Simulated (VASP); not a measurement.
A run of VASP 6.6.1 is set up as follows.

Contents of INCAR:

```
SYSTEM = RbLuSe2
PREC = Accurate
ENCUT = 520
EDIFF = 1E-8
ISMEAR = -1
SIGMA = 0.03
LREAL = .False.
LASPH = .True.
NELM = 60
ALGO = Normal
ISIF = 2
LWAVE = .False.
LCHARG = .False.
GGA = PS
LEFG = .True.
NBANDS = 31
```

File KPOINTS:

```
regular mesh
0
Gamma
  7 7 7
  0 0 0
```

File POSCAR:

```
RbLuSe2
1.0
    2.1051956315      1.2154352645      8.0257089975
   -2.1051956315      1.2154352645      8.0257089975
    0.0000000000     -2.4308705290      8.0257089975
Rb Lu Se
1 1 2
Direct
    0.0000000000      0.0000000000      0.0000000000
    0.5000000000      0.5000000000      0.5000000000
    0.2317900000      0.2317900000      0.2317900000
    0.7682100000      0.7682100000      0.7682100000
```

Potentials or basis: VASP PAW PBE potentials, release 64 (Rb_sv, Lu, Se).

Launch:

```bash
$ cat potpaw_PBE.64/Rb_sv/POTCAR potpaw_PBE.64/Lu/POTCAR potpaw_PBE.64/Se/POTCAR > POTCAR
$ mpirun -np 1 vasp_std > vasp.out
```

Q: What does it give for the pressure?

A: -3.3 GPa.

Q: Estimate the band gap on the k mesh.

A: 1.97 eV, indirect (least direct gap 2.36 eV).

Q: Estimate the largest force.

A: 0.396 eV/Å.

Forces in eV/Å, atoms in the order of the input:
```
Rb   0.000  0.000  0.000
Lu   0.000  0.000  0.000
Se   0.000  0.000 -0.396
Se   0.000  0.000  0.396
```

Caveat: without QUAD_EFG the Cq values of the log hold for a quadrupole moment of 1 mb, not for the nuclei; the PAW data sets were made with another functional, which shifts forces and pressure a little; spin-orbit coupling is left out, which moves the levels of the heavy elements. A k mesh can miss the band edges.

Time and hardware: the VASP run behind this (4 atoms in its input) needed 16 min of wall time on one MPI rank of Intel Xeon 6975P-C. The host was shared with other jobs.
